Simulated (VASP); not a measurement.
# LaSi3Rh with and without spin-orbit coupling, part 3 of 4

What does spin-orbit coupling change in LaSi3Rh, and what does it cost? All runs use LDA. Left out of this account: 1 further run (fields: a reference on another mesh). The start is a computed cell from the Materials Project.

VASP 6.6.1, plane waves and PAW; the level of theory is named at each step.

So far. Step 3 (Bands along the symmetry lines (LDA + SOC)): Of the bands kept, 6 cross the Fermi level on this path (spinor bands, one electron each).

## 4. Total and projected DOS (LDA)

This step: LDA; plane waves and PAW (La, Si, Rh_pv) (VASP 6.6.1).

Here the states are counted by energy and projected on the atoms.

INCAR

```
SYSTEM = LaSi3Rh
PREC = Accurate
ENCUT = 400
EDIFF = 1E-06
NELM = 100
ISMEAR = -5
SIGMA = 0.05
LREAL = .FALSE.
ALGO = Normal
GGA = CA
NBANDS = 34
LASPH = .TRUE.
LORBIT = 11
LWAVE = .FALSE.
LCHARG = .FALSE.
KPAR = 4
NEDOS = 2001
```

POSCAR

```
LaSi3Rh
1.0
    0.0000000000     -4.2697357800      0.0000000000
   -4.2697357800      0.0000000000      0.0000000000
    2.1348678900     -2.1348678900     -4.9346317700
La Si Rh
1 3 1
Direct
    0.9994988900      0.0005011100      0.0010022200
    0.4119316800      0.5880683200      0.1761366400
    0.2620189200      0.2379810800      0.4759621600
    0.7620189200      0.7379810800      0.4759621600
    0.6545305800      0.3454694200      0.6909388400
```

KPOINTS

```
Automatic mesh
0
Gamma
7 7 7
0 0 0
```

PAW data sets: La, Si and Rh_pv (LDA family, release 64).

Command:

```console
$ mpirun -np 4 vasp_std
```

What it wrote:

```text
[... set-up lines as in an earlier step ...]
 entering main loop
       N       E                     dE             d eps       ncg     rms          rms(c)
DAV:   1     0.226780885407E+03    0.22678E+03   -0.14764E+04  3498   0.119E+03
DAV:   2    -0.110062072716E+02   -0.23779E+03   -0.21261E+03  2814   0.260E+02
DAV:   3    -0.357403207498E+02   -0.24734E+02   -0.22749E+02  3304   0.822E+01
DAV:   4    -0.374798679283E+02   -0.17395E+01   -0.17251E+01  4776   0.211E+01
DAV:   5    -0.375204605139E+02   -0.40593E-01   -0.40653E-01  3720   0.249E+00    0.127E+01
DAV:   6    -0.373472241018E+02    0.17324E+00   -0.81765E+00  3872   0.180E+01    0.586E+00
DAV:   7    -0.366925225534E+02    0.65470E+00   -0.27965E+00  3848   0.120E+01    0.396E+00
DAV:   8    -0.366496660140E+02    0.42857E-01   -0.35873E-01  3736   0.251E+00    0.931E-01
DAV:   9    -0.366380400409E+02    0.11626E-01   -0.67053E-02  3952   0.165E+00    0.314E-01
DAV:  10    -0.366371560765E+02    0.88396E-03   -0.53169E-03  3656   0.443E-01    0.145E-01
DAV:  11    -0.366370672697E+02    0.88807E-04   -0.52450E-04  4080   0.112E-01    0.591E-02
DAV:  12    -0.366370752539E+02   -0.79842E-05   -0.33086E-05  4320   0.298E-02    0.167E-02
DAV:  13    -0.366370761120E+02   -0.85805E-06   -0.33628E-06  3168   0.104E-02
   1 F= -.36637076E+02 E0= -.36637076E+02  d E =0.000000E+00
 -----------------------------------------------------------------------------
|                                                                             |
|           W    W    AA    RRRRR   N    N  II  N    N   GGGG   !!!           |
|           W    W   A  A   R    R  NN   N  II  NN   N  G    G  !!!           |
|           W    W  A    A  R    R  N N  N  II  N N  N  G       !!!           |
|           W WW W  AAAAAA  RRRRR   N  N N  II  N  N N  G  GGG   !            |
|           WW  WW  A    A  R   R   N   NN  II  N   NN  G    G                |
|           W    W  A    A  R    R  N    N  II  N    N   GGGG   !!!           |
|                                                                             |
|     Tetrahedron method does not include variations of the Fermi             |
|     occupations, so forces and stress will be inaccurate. We suggest        |
|     using a different smearing scheme ISMEAR = 1 or 2 for metals in         |
|     relaxations.                                                            |
|                                                                             |
 -----------------------------------------------------------------------------
```

Elapsed: 11 s, on 4 MPI ranks of Intel Xeon 6975P-C (Granite Rapids), shared host; peak memory 0.87 GiB; 43 s of CPU time.

OUTCAR, selected parts (step 4):

```text
The static configuration has the point symmetry C_4v.

 Found     40 irreducible k-points:

   NELECT =      38.0000    total number of electrons

 E-fermi :   9.6331

 k-point     1 :       0.0000    0.0000    0.0000
  band No.  band energies     occupation
    ...
     15       6.6804      2.00000
     16       7.0909      2.00000
     17       7.9393      2.00000
     18       7.9393      2.00000
     19       9.9089      0.83662
     20       9.9089     -0.08003
     21      10.8755      0.00000
     22      11.0311      0.00000
     23      11.7139      0.00000
     24      11.8001      0.00000
    ...

 k-point     2 :       0.1429    0.0000    0.0000
  band No.  band energies     occupation
    ...
     16       7.1092      2.00000
     17       8.0128      2.00000
     18       8.1764      2.00000
     19       9.1507      2.04069
     20       9.4597      1.65880
     21      10.9257      0.00000
     22      11.3135      0.00000
     23      11.7652      0.00000
     24      11.7768      0.00000
     25      11.8357      0.00000
    ...

  Total       -2.8016391     -2.8016391     -3.0623739      0.0000000      0.0000000      0.0000000
  in kB      -49.8960335    -49.8960335    -54.5396114      0.0000000      0.0000000      0.0000000
  external PRESSURE =     -51.4438928 kB  Pullay stress =       0.0000000 kB

 POSITION                                       TOTAL-FORCE (eV/Angst)
 -----------------------------------------------------------------------------------
     -0.00000     -4.26974     -0.00495         0.000000     -0.000000     -0.080776
     -2.13487     -2.13487     -0.86917         0.000000     -0.000000      0.198278
      0.00000     -2.13487     -2.34870        -0.000000      0.000000     -0.090357
     -2.13487     -4.26974     -2.34870        -0.000000      0.000000     -0.090357
      0.00000     -4.26974     -3.40953        -0.000000      0.000000      0.063212
 -----------------------------------------------------------------------------------
    total drift:                               -0.000013      0.000013     -0.000158

  FREE ENERGIE OF THE ION-ELECTRON SYSTEM (eV)
  ---------------------------------------------------
  free  energy   TOTEN  =       -36.6370761120 eV

  energy  without entropy=      -36.6370761120  energy(sigma->0) =      -36.63707611

 total charge
# of ion       s       p       d       f       tot
--------------------------------------------------
    1        2.028   5.635   0.768   0.179   8.609
    2        0.786   0.866   0.000   0.000   1.652
    3        0.789   0.825   0.000   0.000   1.614
    4        0.789   0.825   0.000   0.000   1.614
    5        0.427   6.366   7.294   0.000  14.087
--------------------------------------------------
tot          4.819  14.516   8.062   0.179  27.577

[... 8 parts as in an earlier step ...]

[... 5 further parts left out ...]
```

With tetrahedra the forces and stress of a metal are not exact derivatives of the energy.

Numbers from this step:

| Item | Value |
| --- | --- |
| SCF cycles | 13 |
| bands | 34 |
| irreducible k-points | 40 |
| free energy (TOTEN) | -36.64 eV |
| Fermi energy | 9.633 eV |
| pressure | -5.144 GPa |
| DOS at the Fermi level | 1.775 states/eV/cell |

The density of states has structure finer than the step of the table below, so its rows give means over 0.5 eV, whole bins alone (the curve runs from -12.0 to 2.13 eV). Peaks (eV: height): total -4.66: 5.85, -4.31: 6.97, -3.44: 5.07, -2.57: 5.77; Rh d -4.31: 2.74, -3.88: 2.50, -3.53: 2.40, -2.92: 3.40; Si p -4.66: 0.964, -4.31: 1.04, -3.88: 0.611, -2.05: 0.685; La d -4.31: 0.152, -2.57: 0.248, -1.35: 0.343, 1.95: 0.855.

States under -12.0 eV and over 2.1 eV are left out. The density of states by energy, zero at the Fermi level; means over each step; values in states/eV/cell:

| energy (eV) | total | Rh d | La f | Si p | La d | Si s |
| --- | --- | --- | --- | --- | --- | --- |
| -11.5 | 0.0315 | 2.3e-5 | 0 | 2.5e-4 | 1.4e-5 | 0.0113 |
| -11.0 | 0.388 | 0.00133 | 6.2e-5 | 0.00522 | 5.4e-4 | 0.138 |
| -10.5 | 0.976 | 0.00965 | 1.1e-4 | 0.0200 | 0.00343 | 0.348 |
| -10.0 | 1.52 | 0.0300 | 5.8e-4 | 0.0485 | 0.0117 | 0.537 |
| -9.5 | 0.825 | 0.0207 | 5.5e-4 | 0.0337 | 0.00937 | 0.287 |
| -9.0 | 0.260 | 0.00724 | 2.5e-4 | 0.0129 | 0.00398 | 0.0885 |
| -8.5 | 1.13 | 0.0551 | 0.00118 | 0.0456 | 0.0134 | 0.381 |
| -8.0 | 1.59 | 0.104 | 0.00230 | 0.0626 | 0.0232 | 0.548 |
| -7.5 | 1.41 | 0.101 | 0.00295 | 0.0641 | 0.0209 | 0.460 |
| -7.0 | 1.55 | 0.160 | 0.00485 | 0.0698 | 0.0277 | 0.505 |
| -6.5 | 1.73 | 0.224 | 0.00704 | 0.0775 | 0.0279 | 0.560 |
| -6.0 | 0.584 | 0.0834 | 0.00331 | 0.0254 | 0.00671 | 0.192 |
| -5.5 | 0.175 | 0.0274 | 4.3e-4 | 0.0322 | 0.00372 | 0.00334 |
| -5.0 | 2.42 | 0.649 | 0.00707 | 0.435 | 0.0402 | 0.0418 |
| -4.5 | 4.40 | 1.68 | 0.0122 | 0.689 | 0.0867 | 0.0530 |
| -4.0 | 4.07 | 1.96 | 0.0114 | 0.506 | 0.0714 | 0.0391 |
| -3.5 | 4.10 | 1.97 | 0.0138 | 0.450 | 0.0915 | 0.0326 |
| -3.0 | 4.22 | 2.43 | 0.0186 | 0.342 | 0.0939 | 0.0689 |
| -2.5 | 4.64 | 2.06 | 0.0270 | 0.464 | 0.203 | 0.0758 |
| -2.0 | 3.62 | 1.14 | 0.0392 | 0.494 | 0.181 | 0.0575 |
| -1.5 | 3.48 | 0.894 | 0.0519 | 0.454 | 0.252 | 0.0736 |
| -1.0 | 2.28 | 0.483 | 0.0515 | 0.299 | 0.181 | 0.0748 |
| -0.5 | 1.74 | 0.326 | 0.0690 | 0.241 | 0.128 | 0.0679 |
| 0.0 | 1.74 | 0.290 | 0.111 | 0.253 | 0.134 | 0.0631 |
| 0.5 | 1.63 | 0.238 | 0.173 | 0.209 | 0.148 | 0.0532 |
| 1.0 | 2.05 | 0.191 | 0.344 | 0.204 | 0.242 | 0.0605 |
| 1.5 | 3.34 | 0.318 | 1.01 | 0.207 | 0.425 | 0.107 |

Force by atom:

| atom | x (eV/Å) | y (eV/Å) | z (eV/Å) | size |
| --- | --- | --- | --- | --- |
| La1 | 0.000 | 0.000 | -0.081 | 0.081 |
| Si2 | 0.000 | 0.000 | 0.198 | 0.198 |
| Si3 | 0.000 | 0.000 | -0.090 | 0.090 |
| Si4 | 0.000 | 0.000 | -0.090 | 0.090 |
| Rh5 | 0.000 | 0.000 | 0.063 | 0.063 |

Of the states within 0.3 eV of the Fermi level, the largest shares in the PAW spheres are Rh d 17 %, Si p 14 % and La d 8 %. The rest lies in smaller channels or between the spheres.

## 5. Density of states (LDA + SOC)

This step: LDA, spin-orbit coupling; plane waves and PAW (La, Si, Rh_pv) (VASP 6.6.1).

Here the states are counted by energy and projected on the atoms.

INCAR: that of step 4 with these lines changed.

```diff
@@ -10,4 +10,9 @@
 GGA = CA
-NBANDS = 34
+LNONCOLLINEAR = .TRUE.
+MAGMOM = 0 0 0 0 0 0 0 0 0 0 0 0 0 0 0
+NBANDS = 50
+GGA_COMPAT = .FALSE.
 LASPH = .TRUE.
+LSORBIT = .TRUE.
+LMAXMIX = 6
 LORBIT = 11
```

POSCAR is that of step 4.

KPOINTS is that of step 4.

Command:

```console
$ mpirun -np 4 vasp_ncl
```

What it wrote:

```text
[... set-up lines as in an earlier step ...]
 entering main loop
       N       E                     dE             d eps       ncg     rms          rms(c)
DAV:   1     0.371163468986E+03    0.37116E+03   -0.13727E+04  7832   0.163E+03
DAV:   2     0.340610847212E+02   -0.33710E+03   -0.31356E+03  7904   0.392E+02
DAV:   3    -0.292775793741E+02   -0.63339E+02   -0.58844E+02  9842   0.159E+02
DAV:   4    -0.374034616893E+02   -0.81259E+01   -0.77247E+01 12446   0.601E+01
DAV:   5    -0.379432399643E+02   -0.53978E+00   -0.53079E+00 13196   0.148E+01    0.129E+01
DAV:   6    -0.377481026346E+02    0.19514E+00   -0.14414E+01 10120   0.255E+01    0.599E+00
DAV:   7    -0.371145788576E+02    0.63352E+00   -0.51122E+00 10848   0.195E+01    0.417E+00
DAV:   8    -0.371438259127E+02   -0.29247E-01   -0.10579E+00 11480   0.597E+00    0.171E+00
DAV:   9    -0.370934753859E+02    0.50351E-01   -0.24985E-01 11144   0.397E+00    0.525E-01
DAV:  10    -0.370951101925E+02   -0.16348E-02   -0.34747E-02 12360   0.118E+00    0.277E-01
DAV:  11    -0.370945105397E+02    0.59965E-03   -0.19927E-03 11872   0.379E-01    0.125E-01
DAV:  12    -0.370943401924E+02    0.17035E-03   -0.90390E-04 10888   0.213E-01    0.401E-02
DAV:  13    -0.370943641265E+02   -0.23934E-04   -0.12056E-04 12512   0.106E-01    0.147E-02
DAV:  14    -0.370943683025E+02   -0.41760E-05   -0.11527E-05 11264   0.231E-02    0.577E-03
DAV:  15    -0.370943702104E+02   -0.19079E-05   -0.11045E-06  6536   0.914E-03    0.207E-03
DAV:  16    -0.370943727031E+02   -0.24927E-05   -0.44538E-07  5632   0.772E-03    0.475E-04
DAV:  17    -0.370943728044E+02   -0.10132E-06   -0.18641E-07  5600   0.791E-03
   1 F= -.37094373E+02 E0= -.37094373E+02  d E =0.000000E+00  mag=     0.0000     0.0000    -0.0000
 [... a notice as in an earlier step ...]
```

Elapsed: 95 s, on 4 MPI ranks; peak memory 1.9 GiB; 6.3 min of CPU time.

From OUTCAR (step 5):

```text
   NELECT =      38.0000    total number of electrons

 E-fermi :   9.6328

 k-point     1 :       0.0000    0.0000    0.0000
  band No.  band energies     occupation
    ...
     34       7.8945      1.00000
     35       7.9950      1.00000
     36       7.9950      1.00000
     37       9.8365      0.53727
     38       9.8365      0.50693
     39       9.9730     -0.10006
     40       9.9730     -0.12404
     41      10.8828      0.00000
     42      10.8828      0.00000
     43      11.0314      0.00000
    ...

  Total       -2.7958289     -2.7958289     -3.0539111      0.0000000      0.0000000      0.0000000
  in kB      -49.7925564    -49.7925564    -54.3888927      0.0000000      0.0000000      0.0000000
  external PRESSURE =     -51.3246685 kB  Pullay stress =       0.0000000 kB

 POSITION                                       TOTAL-FORCE (eV/Angst)
 -----------------------------------------------------------------------------------
     -0.00000     -4.26974     -0.00495        -0.000000      0.000000     -0.078196
     -2.13487     -2.13487     -0.86917         0.000000     -0.000000      0.192821
      0.00000     -2.13487     -2.34870        -0.000000      0.000000     -0.086807
     -2.13487     -4.26974     -2.34870        -0.000000      0.000000     -0.086807
      0.00000     -4.26974     -3.40953        -0.000000      0.000000      0.058989
 -----------------------------------------------------------------------------------
    total drift:                               -0.000013      0.000013      0.000207

  FREE ENERGIE OF THE ION-ELECTRON SYSTEM (eV)
  ---------------------------------------------------
  free  energy   TOTEN  =       -37.0943728044 eV

  energy  without entropy=      -37.0943728044  energy(sigma->0) =      -37.09437280

 Spin-Orbit-Coupling matrix elements
 Ion:    1  E_soc:     -0.6099873
 Ion:    2  E_soc:     -0.0007077
 Ion:    3  E_soc:     -0.0005596
 Ion:    4  E_soc:     -0.0005596
 Ion:    5  E_soc:     -0.3061972

 magnetization (x)
# of ion       s       p       d       f       tot
--------------------------------------------------
    1        0.000   0.000   0.000   0.000   0.000
    2        0.000   0.000   0.000   0.000   0.000
    3        0.000   0.000   0.000   0.000   0.000
    4        0.000   0.000   0.000   0.000   0.000
    5        0.000   0.000  -0.000   0.000  -0.000
--------------------------------------------------
tot          0.000   0.000  -0.000   0.000   0.000

 magnetization (y)
# of ion       s       p       d       f       tot
--------------------------------------------------
    1        0.000   0.000   0.000   0.000   0.000
    2        0.000   0.000   0.000   0.000   0.000
    3        0.000   0.000   0.000   0.000   0.000
    4        0.000   0.000   0.000   0.000   0.000
    5       -0.000  -0.000   0.000   0.000   0.000
--------------------------------------------------
tot         -0.000  -0.000   0.000   0.000   0.000

 magnetization (z)
# of ion       s       p       d       f       tot
--------------------------------------------------
    1        0.000   0.000   0.000   0.000   0.000
    2       -0.000   0.000   0.000   0.000   0.000
    3       -0.000   0.000   0.000   0.000   0.000
    4       -0.000   0.000   0.000   0.000   0.000
    5        0.000   0.000  -0.000   0.000  -0.000
--------------------------------------------------
tot          0.000   0.000   0.000   0.000   0.000

[... 8 parts as in an earlier step ...]

[... 9 further parts left out ...]
```

This step gave:

```yaml
scf_cycles: 17
bands: 50
irreducible_k_points: 70
free_energy_toten: -37.09 eV
pressure: -5.132 GPa
dos_at_the_fermi_level: 1.750 states/eV/cell
```

On-site spin-orbit energy by atom:

| atom | on-site spin-orbit energy (eV) |
| --- | --- |
| La1 | -0.610 |
| Si2 | -0.001 |
| Si3 | -0.001 |
| Si4 | -0.001 |
| Rh5 | -0.306 |

The density of states has structure finer than the step of the table below, so its rows give means over 0.5 eV, whole bins alone (the curve runs from -12.0 to 1.70 eV). Peaks (eV: height): total -4.66: 5.78, -4.33: 7.10, -3.90: 5.16, -2.63: 6.13; Rh d -4.33: 2.87, -3.90: 2.54, -2.88: 2.84, -2.63: 2.93; Si p -4.66: 0.935, -4.33: 1.04, -3.90: 0.622, -2.03: 0.704; La d -4.33: 0.150, -2.63: 0.257, -2.03: 0.240, -1.35: 0.35.

States under -12.0 eV and over 1.7 eV are left out. Density of states against energy, zero at the Fermi level; means over each step; 7 of 8 lines; values in states/eV/cell:

| energy (eV) | total | Rh d | Si p | La d | La f | Si s | Rh p |
| --- | --- | --- | --- | --- | --- | --- | --- |
| -11.5 | 0.0297 | 2.2e-5 | 2.4e-4 | 1.5e-5 | 0 | 0.0106 | 9.2e-5 |
| -11.0 | 0.378 | 0.00125 | 0.00504 | 5.3e-4 | 4.7e-5 | 0.135 | 0.00180 |
| -10.5 | 0.961 | 0.00940 | 0.0196 | 0.00336 | 1.1e-4 | 0.341 | 0.00723 |
| -10.0 | 1.53 | 0.0300 | 0.0483 | 0.0116 | 5.6e-4 | 0.538 | 0.0145 |
| -9.5 | 0.837 | 0.0211 | 0.0341 | 0.00947 | 5.6e-4 | 0.290 | 0.00816 |
| -9.0 | 0.263 | 0.00740 | 0.0131 | 0.00406 | 2.1e-4 | 0.0894 | 0.00236 |
| -8.5 | 1.12 | 0.0548 | 0.0452 | 0.0132 | 0.00117 | 0.377 | 0.0123 |
| -8.0 | 1.59 | 0.104 | 0.0627 | 0.0232 | 0.00226 | 0.547 | 0.0224 |
| -7.5 | 1.42 | 0.102 | 0.0639 | 0.0209 | 0.00295 | 0.460 | 0.0171 |
| -7.0 | 1.55 | 0.162 | 0.0695 | 0.0275 | 0.00484 | 0.504 | 0.0231 |
| -6.5 | 1.74 | 0.226 | 0.0776 | 0.0279 | 0.00704 | 0.561 | 0.0337 |
| -6.0 | 0.580 | 0.0833 | 0.0252 | 0.00661 | 0.00328 | 0.190 | 0.0147 |
| -5.5 | 0.177 | 0.0281 | 0.0325 | 0.00373 | 4.1e-4 | 0.00340 | 7.1e-4 |
| -5.0 | 2.50 | 0.686 | 0.445 | 0.0409 | 0.00727 | 0.0427 | 0.0225 |
| -4.5 | 4.48 | 1.75 | 0.688 | 0.0875 | 0.0121 | 0.0537 | 0.0399 |
| -4.0 | 3.97 | 1.91 | 0.490 | 0.0698 | 0.0111 | 0.0379 | 0.0303 |
| -3.5 | 4.10 | 1.97 | 0.450 | 0.0911 | 0.0139 | 0.0337 | 0.0294 |
| -3.0 | 4.09 | 2.32 | 0.336 | 0.0949 | 0.0177 | 0.0675 | 0.0226 |
| -2.5 | 4.68 | 2.08 | 0.472 | 0.202 | 0.0276 | 0.0773 | 0.0774 |
| -2.0 | 3.63 | 1.15 | 0.494 | 0.183 | 0.0388 | 0.0571 | 0.0946 |
| -1.5 | 3.45 | 0.889 | 0.451 | 0.249 | 0.0514 | 0.0727 | 0.122 |
| -1.0 | 2.29 | 0.491 | 0.300 | 0.182 | 0.0516 | 0.0749 | 0.0952 |
| -0.5 | 1.76 | 0.330 | 0.243 | 0.129 | 0.0690 | 0.0681 | 0.0759 |
| 0.0 | 1.73 | 0.287 | 0.251 | 0.134 | 0.110 | 0.0628 | 0.0663 |
| 0.5 | 1.63 | 0.238 | 0.210 | 0.150 | 0.174 | 0.0530 | 0.0480 |
| 1.0 | 2.05 | 0.194 | 0.203 | 0.239 | 0.352 | 0.0612 | 0.0396 |

Force by atom:

| atom | x (eV/Å) | y (eV/Å) | z (eV/Å) | size |
| --- | --- | --- | --- | --- |
| La1 | 0.000 | 0.000 | -0.078 | 0.078 |
| Si2 | 0.000 | 0.000 | 0.193 | 0.193 |
| Si3 | 0.000 | 0.000 | -0.087 | 0.087 |
| Si4 | 0.000 | 0.000 | -0.087 | 0.087 |
| Rh5 | 0.000 | 0.000 | 0.059 | 0.059 |

The DOS at the Fermi level goes from 1.78 to 1.75 states/eV/cell, a number that is sensitive to the mesh. The run took 8.3 times the core time, with 50 spinor bands against 34. Of the states within 0.3 eV of the Fermi level, the largest shares in the PAW spheres are Rh d 17 %, Si p 14 % and La d 8 %. The rest lies in smaller channels or between the spheres.

(Continued in part 4 of 4.)

[Lines on the potential files, build, host, timing and source positions are cut from VASP's logs without a mark.]

[Logs are printed without paths, hosts, clocks, repeated set-up lines and the standing remarks that a program may print on its own settings, such as how far it seeks lower states.]

[Hosts, paths, dates, database ids (printed as entryN), source tags and the programs' standing remarks are cut or masked in the printed files.]

[A measured line is paired with the nearest computed mode of its activity, which favours agreement.]

[In band tables of VASP the shares of atoms and orbitals are scaled to a sum of 1 inside the atoms' spheres.]
